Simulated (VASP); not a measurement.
# CaCu2O3: structure and properties in VASP, part 6 of 8

How well does r2SCAN + rVV10 reproduce what experiment finds for CaCu2O3? The cell is relaxed first, and properties follow on it. The start is a computed cell from the Materials Project.

VASP 6.6.1; r2SCAN with rVV10, no spin polarisation; plane waves and PAW (Ca_sv, Cu, O).

Still holding for the runs below: This run has no spin polarisation, although Cu can carry a moment. Oxides and halides of Cu are often magnetic insulators, and a metal at this level, without U or exact exchange, may be an artefact.

So far. Step 5 (Bands along the symmetry lines (r2SCAN + rVV10)): Of the bands kept, 4 cross the Fermi level on this path. The relaxed cell has a, b, c = 4.054, 10.231, 3.458 Å (conventional setting).

## 6. Density of states (r2SCAN + rVV10)

Here the states are counted by energy and projected on the atoms. The mesh is finer than in the run before.

INCAR

```
SYSTEM = CaCu2O3
PREC = Accurate
ENCUT = 520
EDIFF = 1E-06
NELM = 100
ISMEAR = -5
SIGMA = 0.05
LREAL = .FALSE.
ALGO = Normal
METAGGA = R2SCAN
LUSE_VDW = .TRUE.
IVDW_NL = 2
BPARAM = 11.95
CPARAM = 0.0093
LASPH = .TRUE.
NBANDS = 78
LORBIT = 11
LWAVE = .FALSE.
LCHARG = .FALSE.
KPAR = 8
NEDOS = 2001
```

POSCAR

```
CaCu2O3
1.0
    4.0537761648      0.0000000000      0.0000000000
    0.0000000000     10.2307341413      0.0000000000
    0.0000000000      0.0000000000      3.4576592270
Ca Cu O
2 4 6
Direct
    0.0000000000      0.0000000000      0.3649935645
    0.5000000000      0.5000000000      0.6350064355
    0.0000000000      0.6657396220      0.1324772355
    0.0000000000      0.3342603780      0.1324772355
    0.5000000000      0.8342603780      0.8675227645
    0.5000000000      0.1657396220      0.8675227645
    0.5000000000      0.0000000000      0.6449507537
    0.0000000000      0.5000000000      0.3550492463
    0.0000000000      0.1682634275      0.8936728481
    0.5000000000      0.6682634275      0.1063271519
    0.5000000000      0.3317365725      0.1063271519
    0.0000000000      0.8317365725      0.8936728481
```

KPOINTS

```
Automatic mesh
0
Gamma
7 3 8
0 0 0
```

Potentials, in the order of the species: Ca_sv, Cu and O (PBE family, release 64).

Command:

```
> mpirun -np 8 vasp_std
```

Output:

```text
[banner, memory and clock lines left out]
running    8 mpi-ranks, on    1 nodes
 distrk:  each k-point on    1 cores,    8 groups
 distr:  one band on    1 cores,    1 groups

 POSCAR found type information on POSCAR CaCuO
 POSCAR found :  3 types and      12 ions
|                                                                             |
|           W    W    AA    RRRRR   N    N  II  N    N   GGGG   !!!           |
|           W    W   A  A   R    R  NN   N  II  NN   N  G    G  !!!           |
|           W    W  A    A  R    R  N N  N  II  N N  N  G       !!!           |
|           W WW W  AAAAAA  RRRRR   N  N N  II  N  N N  G  GGG   !            |
|           WW  WW  A    A  R   R   N   NN  II  N   NN  G    G                |
|           W    W  A    A  R    R  N    N  II  N    N   GGGG   !!!           |
|                                                                             |
|     For optimal performance we recommend to set                             |
|       NCORE = 2 up to number-of-cores-per-socket                            |
|     NCORE specifies how many cores store one orbital (NPAR=cpu/NCORE).      |
|     This setting can greatly improve the performance of VASP for DFT.       |
|     The default, NCORE=1 might be grossly inefficient on modern             |
|     multi-core architectures or massively parallel machines. Do your        |
|     Unfortunately you need to use the default for GW and RPA                |
|     calculations (for HF NCORE is supported but not extensively tested      |
|     yet).                                                                   |
|                                                                             |

 [... a notice as in an earlier step ...]

 [... a notice as in an earlier step ...]

 LDA part: xc-table for (None), standard interpolation
 POSCAR, INCAR and KPOINTS ok, starting setup
 FFT: planning ... GRIDC
 FFT: planning ... GRID_SOFT
 FFT: planning ... GRID
 WAVECAR not read
 entering main loop
       N       E                     dE             d eps       ncg     rms          rms(c)
Total rVV10 correction in eV:      2.6314166   103.7189415
Total rVV10 correction in eV:      2.6314166   103.7189415
Total rVV10 correction in eV:      2.6314166   103.7189415
Total rVV10 correction in eV:      2.6314166   103.7189415
Total rVV10 correction in eV:      2.6314166   103.7189415
Total rVV10 correction in eV:      2.6314166   103.7189415
Total rVV10 correction in eV:      2.6314166   103.7189415
Total rVV10 correction in eV:      2.6314166   103.7189415
DAV:   1     0.127904086981E+04    0.12790E+04   -0.43261E+04  6278   0.178E+03
DAV:   2     0.119978692534E+03   -0.11591E+04   -0.10469E+04  6304   0.488E+02
DAV:   3    -0.124559065637E+03   -0.24454E+03   -0.22086E+03  6644   0.214E+02
DAV:   4    -0.151650513919E+03   -0.27091E+02   -0.26071E+02  9560   0.754E+01
DAV:   5    -0.153214178910E+03   -0.15637E+01   -0.15271E+01 11776   0.162E+01    0.317E+01
Total rVV10 correction in eV:      2.6483860   103.7189395
Total rVV10 correction in eV:      2.6483860   103.7189395
Total rVV10 correction in eV:      2.6483860   103.7189395
Total rVV10 correction in eV:      2.6483860   103.7189395
Total rVV10 correction in eV:      2.6483860   103.7189395
Total rVV10 correction in eV:      2.6483860   103.7189395
Total rVV10 correction in eV:      2.6483860   103.7189395
Total rVV10 correction in eV:      2.6483860   103.7189395
DAV:   6    -0.121890003039E+03    0.31324E+02   -0.15900E+02  9660   0.164E+02    0.250E+01
Total rVV10 correction in eV:      2.6995695   103.7189408
Total rVV10 correction in eV:      2.6995695   103.7189408
Total rVV10 correction in eV:      2.6995695   103.7189408
Total rVV10 correction in eV:      2.6995695   103.7189408
Total rVV10 correction in eV:      2.6995695   103.7189408
Total rVV10 correction in eV:      2.6995695   103.7189408
Total rVV10 correction in eV:      2.6995695   103.7189408
Total rVV10 correction in eV:      2.6995695   103.7189408
DAV:   7    -0.108299526746E+03    0.13590E+02   -0.43494E+01  8592   0.100E+02    0.622E+00
Total rVV10 correction in eV:      2.7367962   103.7189402
Total rVV10 correction in eV:      2.7367962   103.7189402
Total rVV10 correction in eV:      2.7367962   103.7189402
Total rVV10 correction in eV:      2.7367962   103.7189402
Total rVV10 correction in eV:      2.7367962   103.7189402
Total rVV10 correction in eV:      2.7367962   103.7189402
Total rVV10 correction in eV:      2.7367962   103.7189402
Total rVV10 correction in eV:      2.7367962   103.7189402
DAV:   8    -0.108856613611E+03   -0.55709E+00   -0.64813E+00  9888   0.225E+01    0.326E+00
Total rVV10 correction in eV:      2.7972224   103.7189401
Total rVV10 correction in eV:      2.7972224   103.7189401
Total rVV10 correction in eV:      2.7972224   103.7189401
Total rVV10 correction in eV:      2.7972224   103.7189401
Total rVV10 correction in eV:      2.7972224   103.7189401
Total rVV10 correction in eV:      2.7972224   103.7189401
Total rVV10 correction in eV:      2.7972224   103.7189401
Total rVV10 correction in eV:      2.7972224   103.7189401
DAV:   9    -0.108859337323E+03   -0.27237E-02   -0.38259E-01 10000   0.816E+00    0.736E-01
Total rVV10 correction in eV:      2.7889547   103.7189402
Total rVV10 correction in eV:      2.7889547   103.7189402
Total rVV10 correction in eV:      2.7889547   103.7189402
Total rVV10 correction in eV:      2.7889547   103.7189402
Total rVV10 correction in eV:      2.7889547   103.7189402
Total rVV10 correction in eV:      2.7889547   103.7189402
Total rVV10 correction in eV:      2.7889547   103.7189402
Total rVV10 correction in eV:      2.7889547   103.7189402
DAV:  10    -0.108854167019E+03    0.51703E-02   -0.58272E-02  8896   0.186E+00    0.456E-01
Total rVV10 correction in eV:      2.7925941   103.7189402
Total rVV10 correction in eV:      2.7925941   103.7189402
Total rVV10 correction in eV:      2.7925941   103.7189402
Total rVV10 correction in eV:      2.7925941   103.7189402
Total rVV10 correction in eV:      2.7925941   103.7189402
Total rVV10 correction in eV:      2.7925941   103.7189402
Total rVV10 correction in eV:      2.7925941   103.7189402
Total rVV10 correction in eV:      2.7925941   103.7189402
DAV:  11    -0.108853621951E+03    0.54507E-03   -0.13228E-02  9946   0.945E-01    0.156E-01
Total rVV10 correction in eV:      2.7951780   103.7189402
Total rVV10 correction in eV:      2.7951780   103.7189402
Total rVV10 correction in eV:      2.7951780   103.7189402
Total rVV10 correction in eV:      2.7951780   103.7189402
Total rVV10 correction in eV:      2.7951780   103.7189402
Total rVV10 correction in eV:      2.7951780   103.7189402
Total rVV10 correction in eV:      2.7951780   103.7189402
Total rVV10 correction in eV:      2.7951780   103.7189402
DAV:  12    -0.108853667572E+03   -0.45620E-04   -0.42693E-03  9736   0.872E-01    0.101E-01
Total rVV10 correction in eV:      2.7955506   103.7189402
Total rVV10 correction in eV:      2.7955506   103.7189402
Total rVV10 correction in eV:      2.7955506   103.7189402
Total rVV10 correction in eV:      2.7955506   103.7189402
Total rVV10 correction in eV:      2.7955506   103.7189402
Total rVV10 correction in eV:      2.7955506   103.7189402
Total rVV10 correction in eV:      2.7955506   103.7189402
Total rVV10 correction in eV:      2.7955506   103.7189402
DAV:  13    -0.108853712911E+03   -0.45339E-04   -0.15653E-03  8818   0.339E-01    0.438E-02
Total rVV10 correction in eV:      2.7957806   103.7189402
Total rVV10 correction in eV:      2.7957806   103.7189402
Total rVV10 correction in eV:      2.7957806   103.7189402
Total rVV10 correction in eV:      2.7957806   103.7189402
Total rVV10 correction in eV:      2.7957806   103.7189402
Total rVV10 correction in eV:      2.7957806   103.7189402
Total rVV10 correction in eV:      2.7957806   103.7189402
Total rVV10 correction in eV:      2.7957806   103.7189402
DAV:  14    -0.108853696778E+03    0.16133E-04   -0.14857E-04 10410   0.109E-01    0.164E-02
Total rVV10 correction in eV:      2.7956768   103.7189402
Total rVV10 correction in eV:      2.7956768   103.7189402
Total rVV10 correction in eV:      2.7956768   103.7189402
Total rVV10 correction in eV:      2.7956768   103.7189402
Total rVV10 correction in eV:      2.7956768   103.7189402
Total rVV10 correction in eV:      2.7956768   103.7189402
Total rVV10 correction in eV:      2.7956768   103.7189402
Total rVV10 correction in eV:      2.7956768   103.7189402
DAV:  15    -0.108853696393E+03    0.38478E-06   -0.41213E-05  8964   0.458E-02    0.914E-03
Total rVV10 correction in eV:      2.7956722   103.7189402
Total rVV10 correction in eV:      2.7956722   103.7189402
Total rVV10 correction in eV:      2.7956722   103.7189402
Total rVV10 correction in eV:      2.7956722   103.7189402
Total rVV10 correction in eV:      2.7956722   103.7189402
Total rVV10 correction in eV:      2.7956722   103.7189402
Total rVV10 correction in eV:      2.7956722   103.7189402
Total rVV10 correction in eV:      2.7956722   103.7189402
DAV:  16    -0.108853695142E+03    0.12508E-05   -0.71365E-06  7848   0.232E-02    0.417E-03
Total rVV10 correction in eV:      2.7957021   103.7189402
Total rVV10 correction in eV:      2.7957021   103.7189402
Total rVV10 correction in eV:      2.7957021   103.7189402
Total rVV10 correction in eV:      2.7957021   103.7189402
Total rVV10 correction in eV:      2.7957021   103.7189402
Total rVV10 correction in eV:      2.7957021   103.7189402
Total rVV10 correction in eV:      2.7957021   103.7189402
Total rVV10 correction in eV:      2.7957021   103.7189402
DAV:  17    -0.108853695833E+03   -0.69036E-06   -0.11301E-06  3924   0.922E-03
Total rVV10 correction in eV:      2.7957441   103.7189402
Total rVV10 correction in eV:      2.7957441   103.7189402
Total rVV10 correction in eV:      2.7957441   103.7189402
Total rVV10 correction in eV:      2.7957441   103.7189402
Total rVV10 correction in eV:      2.7957441   103.7189402
Total rVV10 correction in eV:      2.7957441   103.7189402
Total rVV10 correction in eV:      2.7957441   103.7189402
Total rVV10 correction in eV:      2.7957441   103.7189402
Total rVV10 correction in eV:      2.7957135   103.7189402
Total rVV10 correction in eV:      2.7957135   103.7189402
Total rVV10 correction in eV:      2.7957135   103.7189402
Total rVV10 correction in eV:      2.7957135   103.7189402
Total rVV10 correction in eV:      2.7957135   103.7189402
Total rVV10 correction in eV:      2.7957135   103.7189402
Total rVV10 correction in eV:      2.7957135   103.7189402
Total rVV10 correction in eV:      2.7957135   103.7189402
   1 F= -.10885370E+03 E0= -.10885370E+03  d E =0.000000E+00
|                                                                             |
|           W    W    AA    RRRRR   N    N  II  N    N   GGGG   !!!           |
|           W    W   A  A   R    R  NN   N  II  NN   N  G    G  !!!           |
|           W    W  A    A  R    R  N N  N  II  N N  N  G       !!!           |
|           W WW W  AAAAAA  RRRRR   N  N N  II  N  N N  G  GGG   !            |
|           WW  WW  A    A  R   R   N   NN  II  N   NN  G    G                |
|           W    W  A    A  R    R  N    N  II  N    N   GGGG   !!!           |
|                                                                             |
|     Tetrahedron method does not include variations of the Fermi             |
|     occupations, so forces and stress will be inaccurate. We suggest        |
|     using a different smearing scheme ISMEAR = 1 or 2 for metals in         |
|     relaxations.                                                            |
|                                                                             |
```

The job ended after 4.2 min (8 MPI ranks of Intel Xeon 6975P-C (Granite Rapids), shared host; peak memory 6.2 GiB; 33 min of CPU time).

Parts of OUTCAR (step 6):

```text
   k-points           NKPTS =     40   k-points in BZ     NKDIM =     40   number of bands    NBANDS=     78

   NELECT =     100.0000    total number of electrons

 E-fermi :   4.3078

 k-point     1 :       0.0000    0.0000    0.0000
  band No.  band energies     occupation
    ...
     48       2.8786      2.00000
     49       3.0094      2.00000
     50       3.2440      2.00000
     51       3.3027      2.00000
     52       3.3066      2.00000
     53       6.7023      0.00000
     54       8.0174      0.00000
     55       9.0144      0.00000
     56       9.1014      0.00000
     57       9.7325      0.00000
    ...

  Total       -0.1600951     -0.2731834      0.0424302      0.0000000      0.0000000      0.0000000
  in kB       -1.7887094     -3.0522219      0.4740636      0.0000000      0.0000000      0.0000000
  external PRESSURE =      -1.4556226 kB  Pullay stress =       0.0000000 kB

 POSITION                                       TOTAL-FORCE (eV/Angst)
 -----------------------------------------------------------------------------------
      0.00000      0.00000      1.26202        -0.000000      0.000000      0.012891
      2.02689      5.11537      2.19564        -0.000000      0.000000     -0.012891
      0.00000      6.81101      0.45806         0.000000      0.077137     -0.067612
      0.00000      3.41973      0.45806         0.000000     -0.077137     -0.067612
      2.02689      8.53510      2.99960         0.000000     -0.077137      0.067612
      2.02689      1.69564      2.99960         0.000000      0.077137      0.067612
      2.02689      0.00000      2.23002        -0.000000      0.000000     -0.038344
      0.00000      5.11537      1.22764        -0.000000      0.000000      0.038344
      0.00000      1.72146      3.09002        -0.000000     -0.055576     -0.018186
      2.02689      6.83683      0.36764        -0.000000     -0.055576      0.018186
      2.02689      3.39391      0.36764        -0.000000      0.055576      0.018186
      0.00000      8.50928      3.09002        -0.000000      0.055576     -0.018186
 -----------------------------------------------------------------------------------
    total drift:                                0.000000      0.000000     -0.000000

  FREE ENERGIE OF THE ION-ELECTRON SYSTEM (eV)
  ---------------------------------------------------
  free  energy   TOTEN  =      -108.8536958326 eV

  energy  without entropy=     -108.8536958326  energy(sigma->0) =     -108.85369583

[... 7 parts as in an earlier step ...]

[... 9 further parts left out ...]
```

With tetrahedra the forces and stress of a metal are not exact derivatives of the energy.

Numbers from this step:

| Property | Result |
| --- | --- |
| SCF cycles | 17 |
| irreducible k-points | 40 |
| free energy (TOTEN) | -108.8537 eV |
| Fermi energy | 4.308 eV |
| pressure | -0.1456 GPa |
| DOS at the Fermi level | 3.392 states/eV/cell |

The density of states has structure finer than the step of the table below, so its rows give means over 0.5 eV, whole bins alone (the curve runs from -12.0 to 5.93 eV). Peaks (eV: height): total -4.83: 17.9, -3.25: 16.5, -2.60: 34.7, -1.77: 24.1; Cu d -4.83: 5.07, -2.60: 30.7, -1.77: 16.0; O p -5.66: 6.22, -4.83: 7.19, -3.25: 7.50, -1.49: 5.30; Cu p -5.66: 0.776, -5.20: 0.631, -4.92: 0.684, 4.73: 0.754; Cu s -6.50: 1.19, -2.23: 0.505, 4.91: 0.280.

States under -12.0 eV and over 5.9 eV are left out. The density of states by energy, zero at the Fermi level; means over each step; values in states/eV/cell:

```
energy (eV)   total     Cu d      O p     Cu p     Cu s     Ca d
       -7.5       0        0        0        0        0        0
       -7.0    2.54    0.373     1.08   0.0290    0.384   0.0182
       -6.5    7.04     1.40     2.98    0.138    0.760   0.0368
       -6.0    5.53     1.37     2.36    0.223    0.294   0.0304
       -5.5    11.5     3.47     4.81    0.546   0.0962   0.0650
       -5.0    14.7     3.98     6.02    0.596   0.0718    0.163
       -4.5    11.0     3.57     4.19    0.265   0.0526    0.121
       -4.0    7.93     2.74     3.08    0.167   0.0383   0.0880
       -3.5    7.41     2.49     3.14    0.176   0.0447    0.102
       -3.0    8.37     4.99     2.02    0.133   0.0602   0.0675
       -2.5    25.3     21.3     1.85    0.147    0.286   0.0652
       -2.0    18.1     12.6     3.30    0.160    0.309    0.106
       -1.5    16.1     9.46     4.52   0.0932    0.109    0.157
       -1.0    3.51     2.12    0.775   0.0346    0.129   0.0209
       -0.5    3.56     2.07    0.855   0.0570    0.133   0.0184
        0.0    3.38     1.88    0.986   0.0565   0.0467   0.0216
        0.5    4.04     2.17     1.32   0.0484   0.0241   0.0308
        1.0    2.11     1.08    0.760   0.0229  0.00442   0.0237
        1.5       0        0        0        0        0        0
        2.0       0        0        0        0        0        0
        2.5  0.0523  0.00886  0.00450   4.9e-4  0.00680   5.4e-4
        3.0   0.409   0.0612   0.0467  0.00673   0.0509  0.00724
        3.5   0.747   0.0883    0.103   0.0207   0.0870   0.0387
        4.0    2.16    0.158    0.305    0.155    0.152    0.286
        4.5    4.55    0.247    0.703    0.426    0.210    0.695
        5.0    6.07    0.260    0.803    0.556    0.200     1.26
        5.5    4.61    0.156    0.483    0.255    0.130     1.59
```

Force by atom:

```
atom  x (eV/Å)  y (eV/Å)  z (eV/Å)   size
 Ca1     0.000     0.000     0.013  0.013
 Ca2     0.000     0.000    -0.013  0.013
 Cu3     0.000     0.077    -0.068  0.103
 Cu4     0.000    -0.077    -0.068  0.103
 Cu5     0.000    -0.077     0.068  0.103
 Cu6     0.000     0.077     0.068  0.103
  O7     0.000     0.000    -0.038  0.038
  O8     0.000     0.000     0.038  0.038
  O9     0.000    -0.056    -0.018  0.058
 O10     0.000    -0.056     0.018  0.058
 O11     0.000     0.056     0.018  0.058
 O12     0.000     0.056    -0.018  0.058
```

The finer mesh and the other smearing move the Fermi level by +0.03 eV from the 5×2×6 run, a small shift, which tests the Fermi level alone. Of the states within 0.3 eV of the Fermi level, the largest shares in the PAW spheres are Cu d 56 % and O p 29 %. The rest lies in smaller channels or between the spheres.

[end of part 6 of 8]

[Lines on the potential files, build, host, timing and source positions are cut from VASP's logs without a mark.]

[Logs are printed without paths, hosts, clocks, repeated set-up lines and the standing remarks that a program may print on its own settings, such as how far it seeks lower states.]

[Hosts, paths, dates, database ids (printed as entryN), source tags and the programs' standing remarks are cut or masked in the printed files.]

[A measured line is paired with the nearest computed mode of its activity, which favours agreement.]

[In band tables of VASP the shares of atoms and orbitals are scaled to a sum of 1 inside the atoms' spheres.]
